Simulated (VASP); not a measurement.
# YTe (I4/mmm) in VASP: notebook, part 2 of 2

VASP 6.6.1. Earlier steps stand in the parts before.

## (3) Single point, PBEsol (zz strain of +2 %)

INCAR

```
SYSTEM = YTe
  PREC = Accurate
  ENCUT = 520
  EDIFF = 1E-6
  ISMEAR = -1
  SIGMA = 0.05
  LREAL = .FALSE.
  LASPH = .TRUE.
  NELM = 60
  ALGO = Normal
  ISIF = 2
  LWAVE = .FALSE.
  LCHARG = .FALSE.
  GGA = PS
  NBANDS = 16
```

KPOINTS

```
Automatic mesh
0
G
  12 12 12
  0 0 0
```

POSCAR

```
YTe
1.0
    0.0000000000      3.0475000000      3.1084500000
    3.0475000000      0.0000000000      3.1084500000
    3.0475000000      3.0475000000      0.0000000000
Y Te
1 1
Direct
    0.0000000000      0.0000000000      0.0000000000
    0.5000000000      0.5000000000      0.5000000000
```

Potentials or basis: VASP PAW PBE potentials, release 64 (Y_sv, Te).

On the command line:

```sh
$ cat potpaw_PBE.64/Y_sv/POTCAR potpaw_PBE.64/Te/POTCAR > POTCAR
$ mpirun -np 1 vasp_std > vasp.out
```

OUTCAR:

```text
SYSTEM = YTe
   PREC = Accurate
   ENCUT = 520
   EDIFF = 1E-6
   ISMEAR = -1
   LREAL = .FALSE.
   LASPH = .TRUE.
   NELM = 60
   ISIF = 2
   GGA = PS

 ion  position               nearest neighbor table
   1  0.000  0.000  0.000-   2 3.05   2 3.05   2 3.05   2 3.05   2 3.11   2 3.11
   2  0.500  0.500  0.500-   1 3.05   1 3.05   1 3.05   1 3.05   1 3.11   1 3.11

  LATTYP: Found a body centered tetragonal cell.
 ALAT       =     4.3098158313
 C/A-ratio  =     1.4424978336

  Lattice vectors:

 A1 = (  -3.0475000000,   0.0000000000,   3.1084500000)
 A2 = (   3.0475000000,   0.0000000000,   3.1084500000)
 A3 = (   0.0000000000,   3.0475000000,  -3.1084500000)

Analysis of symmetry for initial positions (statically):
=====================================================================
 Subroutine PRICEL returns:
 Original cell was already a primitive cell.

 Routine SETGRP: Setting up the symmetry group for a
 body centered tetragonal supercell.

 Subroutine GETGRP returns: Found 16 space group operations
 (whereof 16 operations were pure point group operations)
 out of a pool of 16 trial point group operations.

The static configuration has the point symmetry D_4h.

Analysis of symmetry for dynamics (positions and initial velocities):
=====================================================================
 Subroutine PRICEL returns:
 Original cell was already a primitive cell.

 Routine SETGRP: Setting up the symmetry group for a
 body centered tetragonal supercell.

 Subroutine GETGRP returns: Found 16 space group operations
 (whereof 16 operations were pure point group operations)
 out of a pool of 16 trial point group operations.

The dynamic configuration has the point symmetry D_4h.

 Subroutine INISYM returns: Found 16 space group operations
 (whereof 16 operations are pure point group operations),
 and found     1 'primitive' translations

----------------------------------------------------------------------------------------
[... 106 lines left out ...]
   EMIN   =  10.00;   EMAX   =-10.00  energy-range for DOS
   EFERMI =   0.00;   METHOD = LEGACY
   ISMEAR =    -1;   SIGMA  =   0.05  broadening in eV -4-tet -1-fermi 0-gaus
   EFERMI_NEDOS =   21; number of points for ismear=-14 and -15
   IALGO  =     38    algorithm
   IMIX   =      4    mixing-type and parameters
     AMIX     =   0.40;   BMIX     =  1.00
     AMIX_MAG =   1.60;   BMIX_MAG =  1.00
  volume/ion in A,a.u.               =      28.87       194.82
  Fermi-wavevector in a.u.,A,eV,Ry     =   1.089107  2.058115 16.138617  1.186155
  Thomas-Fermi vector in A             =   2.225303
   LORBIT       =      0    0 simple, 1 ext, 2 COOP (PROOUT), +10 PAW based schemes
   GGA     = PS    functional components
   LHFCALC =     F    Hartree Fock is set to
   AEXX    =    0.0000 exact exchange contribution
   IVDW    =     0    specifies the selected vdW correction
   LEPSILON=     F    determine dielectric tensor
   LRPA    =     F    only Hartree local field effects (RPA)
 non-spin polarized calculation
  energy-cutoff  :      520.00
  volume of cell :       57.74
 maximum number of plane-waves:      1576
   NGX = 17   NGY = 17   NGZ = 17

 number of electron      17.0000000 magnetization

 Free energy of the ion-electron system (eV)
  ---------------------------------------------------
  ext. energy  EPLUGINS =         0.00000000
  ---------------------------------------------------
  free energy    TOTEN  =       -13.08309238 eV

  energy without entropy =      -13.07559851  energy(sigma->0) =      -13.07934544

 E-fermi :   6.7232     XC(G=0):  -9.9550

 val. band max:        6.7152330015   @ k =   0.1667   0.0000   0.0000
 cond. band min:       6.7362611524   @ k =  -0.0833   0.0000   0.0833
 fundamental gap:      0.0210281509
 Fermi energy:         6.7232240693

 k-point     1 :       0.0000    0.0000    0.0000
  band No.  band energies     occupation
      1     -37.0297      2.00000
      2     -17.0406      2.00000
      3     -17.0399      2.00000
      4     -17.0399      2.00000
      5      -6.4798      2.00000
      6       4.4876      2.00000
[... 433 lines left out ...]
      3     -17.0701      2.00000
      4     -17.0475      2.00000
      5      -5.4191      2.00000
      6       0.7417      2.00000
[... 8 lines left out ...]
     15      12.5449      0.00000
     16      13.1164      0.00000

 [... further k-points ...]
[... 5 lines left out ...]
  --------------------------------------------------------------------------------------
  -------------------------------------------------------------------------------------
  Total       -0.2340759     -0.2340759     -1.2712787      0.0000000     -0.0000000      0.0000000
  in kB       -6.4954012     -6.4954012    -35.2768691      0.0000000     -0.0000000      0.0000000
  external PRESSURE =     -16.0892239 kB  Pullay stress =       0.0000000 kB

 VOLUME and BASIS-vectors are now :
 -----------------------------------------------------------------------------
  energy-cutoff  :      520.00
  volume of cell :       57.74
      direct lattice vectors                 reciprocal lattice vectors
     0.000000000  3.047500000  3.108450000    -0.164068909  0.164068909  0.160851872
     3.047500000  0.000000000  3.108450000     0.164068909 -0.164068909  0.160851872
     3.047500000  3.047500000  0.000000000     0.164068909  0.164068909 -0.160851872

 POSITION                                       TOTAL-FORCE (eV/Angst)
 -----------------------------------------------------------------------------------
      0.00000      0.00000      0.00000         0.000000     -0.000000     -0.000000
      3.04750      3.04750      3.10845        -0.000000      0.000000      0.000000
 -----------------------------------------------------------------------------------
    total drift:                                0.000000     -0.000000     -0.000000

  FREE ENERGIE OF THE ION-ELECTRON SYSTEM (eV)
  ---------------------------------------------------
  free  energy   TOTEN  =       -13.0830923815 eV

  energy  without entropy=      -13.0755985058  energy(sigma->0) =      -13.07934544
```

OSZICAR:

```text
N       E                     dE             d eps       ncg     rms          rms(c)
DAV:   1     0.545288747822E+02    0.54529E+02   -0.74978E+03  5216   0.935E+02
DAV:   2    -0.104922024056E+02   -0.65021E+02   -0.61893E+02  7032   0.190E+02
DAV:   3    -0.135097641162E+02   -0.30176E+01   -0.29959E+01  7280   0.310E+01
DAV:   4    -0.136082747766E+02   -0.98511E-01   -0.98454E-01  7040   0.556E+00
DAV:   5    -0.136099156392E+02   -0.16409E-02   -0.16408E-02  7120   0.646E-01    0.222E+01
DAV:   6    -0.131509352952E+02    0.45898E+00   -0.59992E-01  6024   0.431E+00    0.159E+01
DAV:   7    -0.131027098567E+02    0.48225E-01   -0.46072E-01  7112   0.376E+00    0.316E+00
DAV:   8    -0.130838076014E+02    0.18902E-01   -0.11778E-01  5704   0.204E+00    0.337E-01
DAV:   9    -0.130832893321E+02    0.51827E-03   -0.56127E-03  6176   0.496E-01    0.245E-01
DAV:  10    -0.130831003363E+02    0.18900E-03   -0.59416E-04  6712   0.137E-01    0.178E-01
DAV:  11    -0.130830918827E+02    0.84536E-05   -0.78170E-05  6032   0.671E-02    0.545E-02
DAV:  12    -0.130830923815E+02   -0.49878E-06   -0.84051E-06  6912   0.193E-02
   1 F= -.13083092E+02 E0= -.13079345E+02  d E =-.749388E-02
```

stdout:

```text
POSCAR found type information on POSCAR Y Te
 POSCAR found :  2 types and       2 ions
 scaLAPACK will be used
 -----------------------------------------------------------------------------
|                                                                             |
|                                                                             |
|     You enforced a specific xc type in the INCAR file but a different       |
|     I HOPE YOU KNOW WHAT YOU ARE DOING!                                     |
|                                                                             |
 -----------------------------------------------------------------------------

 LDA part: xc-table for (Slater+PW92), standard interpolation
 POSCAR, INCAR and KPOINTS ok, starting setup
 FFT: planning ... GRIDC
 FFT: planning ... GRID_SOFT
 FFT: planning ... GRID
 WAVECAR not read
 entering main loop
```

It took 44 s on 1 thread of Intel Xeon 6975P-C (Granite Rapids), shared host; peak memory 0.31 GiB.

What came out:

| Property | Result |
| --- | --- |
| Free energy | -13.0831 eV |
| Pressure | -1.6 GPa |
| Band gap on the k mesh | zero (an odd number of electrons rules out a gap without spin polarisation) |

Stress tensor (GPa, compression positive):
```
-0.65  0.00  0.00
 0.00 -0.65  0.00
 0.00  0.00 -3.53
```

Caveat: the cell differs from its parent crystal (zz strain of +2 %); the PAW data sets were made with another functional, which shifts forces and pressure a little; spin-orbit coupling is left out, which moves the levels of the heavy elements.

## (4) Single point, PBEsol (equal xx and yy strain of +1 %)

INCAR

```
SYSTEM = YTe
ALGO = Normal
EDIFF = 1E-7
ENCUT = 520
GGA = PS
ISIF = 2
ISMEAR = -1
LASPH = .TRUE.
LCHARG = .FALSE.
LREAL = .FALSE.
LWAVE = .FALSE.
NBANDS = 16
NELM = 60
PREC = Accurate
SIGMA = 0.05
```

KPOINTS

```
k-points
0
G
  12 12 12
  0 0 0
```

POSCAR

```
YTe
1.0
    0.0000000000      3.0779750000      3.0475000000
    3.0779750000      0.0000000000      3.0475000000
    3.0779750000      3.0779750000      0.0000000000
Y Te
1 1
Direct
    0.0000000000      0.0000000000      0.0000000000
    0.5000000000      0.5000000000      0.5000000000
```

On the command line:

```sh
$ cat potpaw_PBE.64/Y_sv/POTCAR potpaw_PBE.64/Te/POTCAR > POTCAR
$ mpirun -np 1 vasp_std > vasp.out
```

Run time: 54 s. Hardware: 1 thread of Intel Xeon 6975P-C (Granite Rapids), shared host; peak memory 0.31 GiB.

Results (log left out):

```yaml
Free_energy: -13.0882 eV
Pressure: -1.7 GPa
Band_gap_on_the_k_mesh: zero (an odd number of electrons rules out a gap without spin polarisation)
```

Stress tensor (GPa, compression positive):
```
-2.22  0.00  0.00
 0.00 -2.22  0.00
 0.00  0.00 -0.70
```

Levels at points of the mesh, in eV from the Fermi level:
```
           k point  band 5  band 6  band 7  band 8  band 9  band 10  band 11  band 12  band 13  band 14
(0.00, 0.00, 0.00)  -13.20   -2.22   -2.22   -2.21   -0.30    -0.30    -0.22     0.30     0.33     1.29
(0.50, 0.00, 0.00)  -12.11   -6.30   -4.13   -4.13    1.51     1.71     1.74     1.85     4.41     4.52
(0.50, 0.50, 0.00)  -12.39   -5.09   -3.37   -3.37   -1.90     1.23     1.34     2.48     2.48     3.17
(0.50, 0.00, 0.50)  -12.40   -5.13   -3.33   -3.32   -1.90     1.20     1.37     2.46     2.51     3.15
```

Caveat: the cell differs from its parent crystal (equal xx and yy strain of +1 %); the PAW data sets were made with another functional, which shifts forces and pressure a little; spin-orbit coupling is left out, which moves the levels of the heavy elements.

## (5) Summary

| cell | gap on the mesh (eV) | pressure (GPa) |
| --- | --- | --- |
| a = 4.331, b = 4.331, c = 4.310 Å, angles 60.2, 60.2, 59.7°, 2 atoms | none | -1.0 |
| a = 4.353, b = 4.353, c = 4.310 Å, angles 60.3, 60.3, 59.3°, 2 atoms | none | -1.6 |
| a = 4.331, b = 4.331, c = 4.353 Å, angles 59.8, 59.8, 60.3°, 2 atoms | none | -1.7 |

Alike in all rows: task single point; level PBEsol; potentials or basis VASP PAW PBE potentials, release 64 (Y_sv, Te); no spin polarisation; k mesh 12 × 12 × 12; cutoff (eV) 520; smearing fermi-dirac 0.05 eV.

Caveats: the PAW data sets were made with another functional, which shifts forces and pressure a little; spin-orbit coupling is left out, which moves the levels of the heavy elements.

Total energies depend on the potentials used, so only differences within one code and one set of settings carry meaning.
